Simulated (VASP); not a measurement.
# Lattice of CaMoO4 (powellite) across functionals and dispersion corrections, part 4 of 4

Which functional gives the lattice of CaMoO4 (powellite) as experiment finds it, and is a dearer one worth its cost? The start is a cell from a database of measured crystal structures.

VASP 6.6.1, plane waves and PAW; the level of theory is named at each step.

So far. Step 5 (Relaxation with r2SCAN + rVV10): It ends at 12.79 Å³/atom, -1.6 % from the start, with 0.05 GPa left. The conventional cell has a = 5.211 and c = 11.306 Å. Against plain r2SCAN, the dispersion term moves a by -0.5 % and c by -0.7 %. Step 6 (Relaxation with r2SCAN + D4): It ends at 12.87 Å³/atom, -1.0 % from the start, with -0.02 GPa left. The conventional cell has a = 5.220 and c = 11.334 Å. Against plain r2SCAN, the dispersion term moves a by -0.3 % and c by -0.4 %.

## (7) Relaxation with optB88-vdW

This step: optB88-vdW; plane waves and PAW (Ca_sv, Mo_sv, O) (VASP 6.6.1).

optB88-vdW pairs nonlocal correlation with a B88-type exchange refitted to the binding of molecular dimers.

File INCAR:

```
SYSTEM = CaMoO4
PREC = Accurate
ENCUT = 560
EDIFF = 1E-06
NELM = 100
ISMEAR = -1
SIGMA = 0.05
LREAL = .FALSE.
ALGO = Normal
GGA = BO
AGGAC = 0
LUSE_VDW = .TRUE.
PARAM1 = 0.1833333333
PARAM2 = 0.22
LASPH = .TRUE.
NBANDS = 60
LORBIT = 11
LWAVE = .FALSE.
LCHARG = .FALSE.
KPAR = 8
IBRION = 2
NSW = 60
ISIF = 3
EDIFFG = -0.01
```

File POSCAR:

```
CaMoO4
1.0
   -5.2236000000      0.0000000000      0.0000000000
    0.0000000000      5.2236000000      0.0000000000
    2.6118000000     -2.6118000000     -5.7142500000
Ca Mo O
2 2 8
Direct
    0.7500000000      0.2500000000      0.5000000000
    0.0000000000      0.0000000000      0.0000000000
    0.2500000000      0.7500000000      0.5000000000
    0.5000000000      0.5000000000      0.0000000000
    0.0175400000      0.9089600000      0.3312000000
    0.6589600000      0.5636600000      0.8312000000
    0.3136600000      0.4222400000      0.3312000000
    0.1722400000      0.2675400000      0.8312000000
    0.7324600000      0.3410400000      0.1688000000
    0.0910400000      0.6863400000      0.6688000000
    0.4363400000      0.8277600000      0.1688000000
    0.5777600000      0.9824600000      0.6688000000
```

File KPOINTS:

```
Automatic mesh
0
Gamma
4 4 4
0 0 0
```

Potentials, in the order of the species: Ca_sv, Mo_sv and O (PBE family, release 64).

Command:

```console
$ mpirun -np 8 vasp_std
```

What it wrote:

```text
[banner, memory and clock lines left out]
running    8 mpi-ranks, on    1 nodes
[...]
[... a notice as in an earlier step ...]

 [... a notice as in an earlier step ...]

 [... a notice as in an earlier step ...]

 LDA part: xc-table for (Slater+PW92), standard interpolation
 POSCAR, INCAR and KPOINTS ok, starting setup
[...]
entering main loop
       N       E                     dE             d eps       ncg     rms          rms(c)
DAV:   1     0.111112190502E+04    0.11111E+04   -0.56755E+04  1680   0.171E+03
DAV:   2    -0.170207169376E+02   -0.11281E+04   -0.10968E+04  2032   0.480E+02
DAV:   3    -0.958507331354E+02   -0.78830E+02   -0.78372E+02  2188   0.134E+02
DAV:   4    -0.982060689386E+02   -0.23553E+01   -0.23493E+01  2568   0.206E+01
[...]
DAV:  12    -0.733497936846E+02   -0.13796E-03   -0.10015E-03  2296   0.166E-01    0.838E-02
DAV:  13    -0.733497732278E+02    0.20457E-04   -0.12098E-04  2108   0.580E-02    0.133E-02
DAV:  14    -0.733497731671E+02    0.60640E-07   -0.84869E-06  2176   0.134E-02
   1 F= -.73349773E+02 E0= -.73349773E+02  d E =-.733498E+02
[... from here on, the cycles between the ionic steps are left out ...]
   2 F= -.73071208E+02 E0= -.73071208E+02  d E =0.278565E+00
   3 F= -.73403516E+02 E0= -.73403516E+02  d E =-.537430E-01
   4 F= -.73403541E+02 E0= -.73403541E+02  d E =-.537674E-01
   5 F= -.73404367E+02 E0= -.73404367E+02  d E =-.826461E-03
   6 F= -.73404826E+02 E0= -.73404826E+02  d E =-.128572E-02
   7 F= -.73404861E+02 E0= -.73404861E+02  d E =-.132021E-02
   8 F= -.73405200E+02 E0= -.73405200E+02  d E =-.339690E-03
   9 F= -.73405749E+02 E0= -.73405749E+02  d E =-.888130E-03
  10 F= -.73405901E+02 E0= -.73405901E+02  d E =-.152108E-03
 trial-energy change:   -0.000152  1 .order   -0.000155   -0.000223   -0.000087
 step:   0.4160(harm=  0.4160)  dis= 0.00133  next Energy=   -73.405931 (dE=-0.182E-03)
 reached required accuracy - stopping structural energy minimisation
```

Elapsed: 17 min, on 8 MPI ranks of Intel Xeon 6975P-C (Granite Rapids), shared host; peak memory 6.5 GiB; 2 h of CPU time.

Parts of OUTCAR (step 7):

```text
  Total       -0.0597501     -0.0597501     -0.0138149      0.0000001      0.0000000      0.0000000
  in kB       -0.6097453     -0.6097453     -0.1409795      0.0000006      0.0000000      0.0000000
  external PRESSURE =      -0.4534901 kB  Pullay stress =       0.0000000 kB

 POSITION                                       TOTAL-FORCE (eV/Angst)
 -----------------------------------------------------------------------------------
     -2.62171      0.00000     -2.85522        -0.000000      0.000000      0.000000
     -0.00000      0.00000     -0.00000        -0.000000     -0.000000      0.000000
      0.00000      2.62171     -2.85522        -0.000000      0.000000      0.000000
     -2.62171      2.62171     -0.00000        -0.000000     -0.000000      0.000000
      0.79115      3.90214     -1.88301         0.001454     -0.009424     -0.002743
     -1.28042      0.79115     -4.73823         0.009424      0.001454     -0.002743
     -0.79115      1.34129     -1.88301        -0.001454      0.009424     -0.002743
      1.28042     -0.79115     -4.73823        -0.009424     -0.001454     -0.002743
     -3.41286      1.34129     -0.97222        -0.001454      0.009424      0.002743
      1.28042      1.83056     -3.82744        -0.009424     -0.001454      0.002743
     -1.83056      3.90214     -0.97222         0.001454     -0.009424      0.002743
     -1.28042      3.41286     -3.82744         0.009424      0.001454      0.002743
 -----------------------------------------------------------------------------------
    total drift:                               -0.000000     -0.000000     -0.000000

  FREE ENERGIE OF THE ION-ELECTRON SYSTEM (eV)
  ---------------------------------------------------
  free  energy   TOTEN  =       -73.4059010280 eV

  energy  without entropy=      -73.4059010280  energy(sigma->0) =      -73.40590103

[... 2 parts as in an earlier step ...]

[... 2 further parts left out ...]
[key lines of the parts left out:]
E-fermi :   3.4641
```

It ends at 13.08 Å³/atom, +0.7 % from the start, with -0.05 GPa left. The conventional cell has a = 5.243 and c = 11.421 Å.

## (8) The cells as a table

This step: relaxed cells at several levels; plane waves and PAW (VASP 6.6.1).

This step runs nothing: it gathers the runs above.

Lengths are those of the conventional cell; cost is the wall time of each run, as given at its step, times its ranks, without the set-up around it. Results by level, by row:

| level | volume (Å³/atom) | change from the start (%) | a (Å) | c (Å) | cost (core minutes) |
| --- | --- | --- | --- | --- | --- |
| LDA | 12.2 | -6.1 | 5.144 | 11.07 | 49.6 |
| PBEsol | 12.78 | -1.6 | 5.211 | 11.3 | 27.6 |
| r2SCAN | 13.01 | 0.1 | 5.236 | 11.38 | 57.1 |
| r2SCAN + rVV10 | 12.79 | -1.6 | 5.211 | 11.31 | 170 |
| r2SCAN + D4 | 12.87 | -1 | 5.22 | 11.33 | 70 |
| optB88-vdW | 13.08 | 0.7 | 5.243 | 11.42 | 137 |

## (9) What came out

```yaml
volume_lda: 12.20 Å³/atom
volume_pbesol: 12.78 Å³/atom
volume_r2scan: 13.01 Å³/atom
volume_r2scan_rvv10: 12.79 Å³/atom
volume_r2scan_d4: 12.87 Å³/atom
volume_optb88_vdw: 13.08 Å³/atom
```

In words: For CaMoO4 (powellite) the levels give volumes between 12.20 Å³/atom (LDA) and 13.08 Å³/atom (optB88-vdW), a spread of 7.2 %, while the cost of the finished runs spans a factor of 6.2. Within 1 % of experiment on every length: r2SCAN, r2SCAN + D4 and optB88-vdW. The nearest, optB88-vdW, took 2.4 times the core time of r2SCAN and lowers the largest miss from 0.46 to 0.29 %. Thermal and zero-point expansion, often some tenths of a per cent in length, bear on this order: with the measured lengths lowered by an assumed 0.4 % the nearest becomes r2SCAN + D4. The costs hold the number of ionic steps as well as the price of the functional. Adding rVV10 to r2SCAN changes the volume by -1.7 % (a by -0.5 % and c by -0.7 %). Adding D4 to r2SCAN changes the volume by -1.1 % (a by -0.3 % and c by -0.4 %). Within 0.02 Å all end in space group I4_1/a; the runs can't lower the symmetry of the start. Each is a single relaxation on the plane waves of the start cell, so larger changes of volume carry a basis-set error that was not tested here.

Calculation against experiment:

| quantity | measured | LDA | PBEsol | r2SCAN | r2SCAN + rVV10 | r2SCAN + D4 | optB88-vdW |
| --- | --- | --- | --- | --- | --- | --- | --- |
| lattice constant a (Å) | 5.22836 | 5.144 (-1.6 %) | 5.211 (-0.3 %) | 5.236 (+0.1 %) | 5.211 (-0.3 %) | 5.220 (-0.2 %) | 5.243 (+0.3 %) |
| lattice constant c (Å) | 11.4379 | 11.069 (-3.2 %) | 11.297 (-1.2 %) | 11.385 (-0.5 %) | 11.306 (-1.2 %) | 11.334 (-0.9 %) | 11.421 (-0.1 %) |

Measured values from pmc:8269915 (2021).

Verdict: For the lattice constant a, of the levels listed nearest comes r2SCAN (+0.1 %, good agreement) and farthest LDA (-1.6 %, a clear miss). For the lattice constant c, of the levels listed nearest comes optB88-vdW (-0.1 %, good agreement) and farthest LDA (-3.2 %, a clear miss). The grades are ours: good and fair within 0.7 and 1.5 % for the lattice constant a and 0.8 and 2 % for the lattice constant c. Zero-point motion and thermal expansion are not in the computed lattice constants.

[Lines on the potential files, build, host, timing and source positions are cut from VASP's logs without a mark.]

[Logs are printed without paths, hosts, clocks, repeated set-up lines and the standing remarks that a program may print on its own settings, such as how far it seeks lower states.]

[Hosts, paths, dates, database ids (printed as entryN), source tags and the programs' standing remarks are cut or masked in the printed files.]

[A measured line is paired with the nearest computed mode of its activity, which favours agreement.]

[In band tables of VASP the shares of atoms and orbitals are scaled to a sum of 1 inside the atoms' spheres.]
